# Choosing a functional for the cell of bismuth

Bismuth crystallises in double layers. Each atom has three near neighbours within its layer and three more distant ones in the next, and the hexagonal lattice constants record how a calculation balances the two. An error in $c$ carries over into the overlap of the bands that makes bismuth a semimetal, so the cell deserves a check before anything else is computed on it.

The measured cell comes from "The Binary Bi-Rh Phase Diagram: Stable and Metastable Phases" (2017, doi:10.1007/s11669-017-0600-5), where bismuth appears as a by-product in a rhodium alloy:

| quantity, as the paper describes it | measured | unit | conditions | method | source |
| --- | --- | --- | --- | --- | --- |
| a, hexagonal setting | 4.547 ± 0.003 | Å | room temperature | powder XRD, Rietveld | this paper |
| c, hexagonal setting | 11.866 ± 0.002 | Å | room temperature | powder XRD, Rietveld | this paper |

This bismuth separated from the liquid when the alloy was quenched, which might suggest strain or dissolved rhodium. Neither seems to matter much. Two further samples in the paper, at least one of them with bismuth formed in the same way, give $a$ = 4.547 and 4.546 Å and $c$ = 11.864 and 11.862 Å. Microanalysis found no rhodium in the bismuth of any of the three, although overlapping X-ray lines limit that check to 1–2 at.%. The usual room-temperature cell, recalled as 4.55 and 11.9 Å, agrees to that rounding. The measurement is good to a few thousandths of an ångström, far finer than most of the differences below.

The levels were chosen to bracket the answer. LDA usually binds too tightly and PBE too loosely, above all between layers. PBEsol is built to correct PBE's lattice constants in solids, while PBE+D3(BJ) adds the dispersion attraction that PBE lacks. A quick PBE run with a coarse mesh shows what careless settings do. Relaxations with r2SCAN+rVV10, optB86b-vdW and rev-vdW-DF2 were also planned but did not finish in time.

| quantity | level | computed | measured | computed − measured |
| --- | --- | --- | --- | --- |
| lattice constant a (hexagonal) (Å) | PBE, coarse k mesh, 300 eV | 4.614 | 4.547 ± 0.003 | +0.067 (+1.5 %) |
|  | LDA | 4.501 |  | −0.046 (−1.0 %) |
|  | PBE | 4.587 |  | +0.040 (+0.9 %) |
|  | PBE+D3(BJ) | 4.536 |  | −0.011 (−0.2 %) |
|  | PBEsol | 4.527 |  | −0.020 (−0.4 %) |
| lattice constant c (hexagonal) (Å) | PBE, coarse k mesh, 300 eV | 11.921 | 11.866 ± 0.002 | +0.055 (+0.5 %) |
|  | LDA | 11.480 |  | −0.386 (−3.3 %) |
|  | PBE | 12.110 |  | +0.244 (+2.1 %) |
|  | PBE+D3(BJ) | 11.637 |  | −0.229 (−1.9 %) |
|  | PBEsol | 11.622 |  | −0.244 (−2.1 %) |

All these cells have static nuclei, and none includes spin–orbit coupling. Zero-point motion and heating to room temperature should, on a recalled estimate, lengthen $a$ by roughly 0.1–0.5 % and $c$ by roughly 0.3–0.6 %, so a perfect static calculation would come out slightly short. By that standard PBEsol and PBE+D3(BJ) both reproduce $a$. Their $c$ remains too short by roughly 1.3–1.8 % after the allowance, and LDA's by nearly 3 %. For PBE the allowance widens the miss on both axes.

The best raw value of $c$ belongs to the coarse PBE run, and it should not be trusted. Its $a$ is the worst in the table, and its volume is 3.5 % too large, close to the 3.9 % of the careful PBE run. The volumes from PBE+D3(BJ), PBEsol and LDA are too small by 2.4, 2.9 and 5.2 %. The coarse run differs from the careful one in mesh, cutoff and PAW dataset (Bi instead of Bi_d), so its shift of 0.189 Å in $c$ cannot be pinned on one of them. On its $5\times5\times5$ mesh it also shows a gap of 0.31 eV, whereas the careful runs find bismuth metallic.

The careful PBE relaxation was run with VASP 6.6.1 and began as follows. `ISIF = 3` frees the cell as well as the atoms.

Input:

```
=== INCAR ===
SYSTEM = Bi
ALGO     = Normal         ! electronic algorithm
EDIFF    = 1E-6           ! SCF threshold, eV
EDIFFG   = -0.01          ! ionic threshold
ENCUT    = 600            ! plane-wave cutoff, eV
GGA      = PE             ! functional
IBRION   = 2              ! ionic algorithm
ISIF     = 3              ! what is computed and relaxed
ISMEAR   = 1              ! smearing method
LASPH    = .TRUE.         ! aspherical terms in the spheres
LCHARG   = .FALSE.        ! write CHGCAR
LREAL    = .FALSE.        ! projectors in reciprocal space
LWAVE    = .FALSE.        ! write WAVECAR
NELM     = 80             ! most SCF steps
NSW      = 90             ! ionic steps
PREC     = Accurate       ! precision mode
SIGMA    = 0.1            ! smearing width, eV
=== KPOINTS ===
k-points
0
G
  10 10 10
  0 0 0
=== POSCAR ===
Bi
1.0
    2.2675000000      1.3091417354      3.9380000000
   -2.2675000000      1.3091417354      3.9380000000
    0.0000000000     -2.6182834708      3.9380000000
Bi
2
Direct
    0.2340000000      0.2340000000      0.2340000000
    0.7660000000      0.7660000000      0.7660000000
=== PAW datasets ===
Bi_d (PBE set)
```

Command:

```
mpirun -np 1 vasp_std > vasp.out
```

Printed output ([...] marks what is left out):

```
--- OSZICAR ---
   1 F= -.77546820E+01 E0= -.77547689E+01  d E =-.775468E+01
   2 F= -.77681476E+01 E0= -.77681796E+01  d E =-.134656E-01
   3 F= -.77756997E+01 E0= -.77757555E+01  d E =-.210177E-01
[...]
   8 F= -.77763722E+01 E0= -.77763861E+01  d E =-.192327E-04
   9 F= -.77763953E+01 E0= -.77764072E+01  d E =-.422906E-04
  10 F= -.77764276E+01 E0= -.77764417E+01  d E =-.323376E-04
--- OUTCAR ---
 Subroutine INISYM returns: Found 12 space group operations
 Found    116 irreducible k-points:
   k-points           NKPTS =    116   k-points in BZ     NKDIM =    116   number of bands    NBANDS=     19
[...]
  in kB        0.0670923      0.0670923      0.2234327      0.0000000      0.0000000      0.0000000
  external PRESSURE =       0.1192058 kB  Pullay stress =       0.0000000 kB
[...]
 VOLUME and BASIS-vectors are now :
  energy-cutoff  :      600.00
  volume of cell :       73.51
      direct lattice vectors                 reciprocal lattice vectors
     2.293160288  1.323956710  4.035324374     0.218039708  0.125885284  0.082603851
    -2.293160288  1.323956710  4.035324374    -0.218039708  0.125885284  0.082603851
    -0.000000000 -2.647913419  4.035324374     0.000000000 -0.251770568  0.082603851
[...]
 POSITION                                       TOTAL-FORCE (eV/Angst)
     -0.00000      0.00000      2.83159         0.000000     -0.000000     -0.001464
     -0.00000      0.00000      9.27438        -0.000000      0.000000      0.001464
[...]
  FREE ENERGIE OF THE ION-ELECTRON SYSTEM (eV)
  free  energy   TOTEN  =        -7.7764275903 eV
  energy  without entropy=       -7.7764697773  energy(sigma->0) =       -7.77644165
[...]
 reached required accuracy - stopping structural energy minimisation
[...]
```

It took 11 min of wall time (11 min of CPU time) on 1 MPI rank of AMD EPYC 9R45 (Zen 5), shared host; peak memory 0.31 GiB.

In the final lattice vectors, twice the first component of the first vector is $a$, and three times the third component is $c$. A restart from this cell, which rebuilds the plane-wave basis, changed $c$ by only a few thousandths of an ångström.

The dispersion-corrected run keeps `GGA = PE` and adds `IVDW = 12`. This is its restart:

The input:

```
=== INCAR ===
SYSTEM = Bi
PREC = Accurate
ENCUT = 600
EDIFF = 1E-7
ISMEAR = 1
SIGMA = 0.1
LREAL = .FALSE.
LASPH = .TRUE.
NELM = 80
ALGO = Normal
ISIF = 3
LWAVE = .FALSE.
LCHARG = .FALSE.
GGA = PE
IVDW = 12
IBRION = 2
NSW = 90
EDIFFG = -0.005
=== KPOINTS ===
regular mesh
0
G
  10 10 10
  0 0 0
=== POSCAR ===
Bi
1.0
    2.2662691071      1.3084310790      3.8835025606
   -2.2662691071      1.3084310790      3.8835025606
   -0.0000000000     -2.6168621581      3.8835025606
  Bi
     2
Direct
     0.2371405798111193    0.2371405798111193    0.2371405798111193
     0.7628594201888809    0.7628594201888809    0.7628594201888809
=== PAW datasets ===
Bi_d (PBE set)
[the cell comes from an earlier relaxation]
```

Launched with:

```
mpirun -np 1 vasp_std > vasp.out
```

What it prints ([...] marks what is left out):

```
--- OSZICAR ---
   1 F= -.86725144E+01 E0= -.86725673E+01  d E =-.867251E+01
   2 F= -.86725349E+01 E0= -.86725900E+01  d E =-.205480E-04
   3 F= -.86725453E+01 E0= -.86726027E+01  d E =-.308635E-04
--- OUTCAR ---
 Subroutine INISYM returns: Found 12 space group operations
 Found    116 irreducible k-points:
[...]
  in kB      -0.02181    -0.02181    -0.10603     0.00000     0.00000     0.00000
  external pressure =       -0.05 kB  Pullay stress =        0.00 kB
[...]
 VOLUME and BASIS-vectors are now :
  energy-cutoff  :      600.00
  volume of cell :       69.11
      direct lattice vectors                 reciprocal lattice vectors
     2.267863481  1.309351591  3.878951710     0.220471825  0.127289467  0.085933870
    -2.267863481  1.309351591  3.878951710    -0.220471825  0.127289467  0.085933870
     0.000000000 -2.618703182  3.878951710     0.000000000 -0.254578935  0.085933870
[...]
 POSITION                                       TOTAL-FORCE (eV/Angst)
      0.00000     -0.00000      2.75870         0.000000     -0.000000      0.001096
      0.00000     -0.00000      8.87816         0.000000      0.000000     -0.001096
[...]
  FREE ENERGIE OF THE ION-ELECTRON SYSTEM (eV)
  free  energy   TOTEN  =        -8.6725452604 eV
  energy  without entropy=       -8.6727175950  energy(sigma->0) =       -8.67260271
[...]
 reached required accuracy - stopping structural energy minimisation
[...]
```

The run used 2.3 min of wall time (2.3 min of CPU time) on 1 MPI rank of Intel Xeon 6975P-C (Granite Rapids), shared host; peak memory 0.36 GiB.

It converged in three ionic steps with a residual pressure of −0.05 kB, yet $c$ still moved by about 0.01 Å. That is nearly the whole difference between PBE+D3(BJ) and PBEsol, so these results do not rank the two.

The interatomic distances show where the functionals part. The short Bi–Bi bond is 3.062 Å in LDA, 3.080 in PBEsol, 3.089 in PBE+D3(BJ) and 3.109 in PBE, against 3.06 Å in the deposited structure from which the work started. The long contact between layers is 3.409, 3.446, 3.446 and 3.580 Å in the same order, against 3.52 Å in that structure, whose cell ($c$ = 11.81 Å) is slightly smaller than the paper's. All but PBE thus make the two contacts more alike than they are there. Adding D3 shortens $c$ by 0.473 Å, about twice PBE's excess. A likely reason is that the contact between layers is partly covalent, so that PBE already describes some of the attraction that D3 adds.

For $a$, then, either PBEsol or PBE+D3(BJ) will serve. Both relaxations together took roughly ten minutes of CPU time on one MPI rank for either level, so cost does not decide. For $c$, or for any property that depends on the spacing of the layers, none of these relaxed cells is good enough, and the measured cell is the safer starting point.

Two numerical settings need testing before the functionals take the blame for $c$. The smearing of 0.1 eV exceeds the band overlap of bismuth, recalled as only some tens of meV, though the printed entropy terms are below 0.001 eV. The $10\times10\times10$ mesh should be checked against a denser one.

The larger doubt is spin–orbit coupling, which is strong in the 6p shell of so heavy an atom. Theory suggests that it weakens the p bonds and expands the cell, perhaps by several tenths of a per cent. That would help LDA throughout and hurt PBE. It could also make the short and long contacts more alike and draw the layers together, so even the sign of its effect on $c$ is uncertain. Relaxing the PBEsol and PBE+D3(BJ) cells again with the coupling switched on would show how much of the missing $c$ comes from leaving it out.

Results with r2SCAN are not shown here.
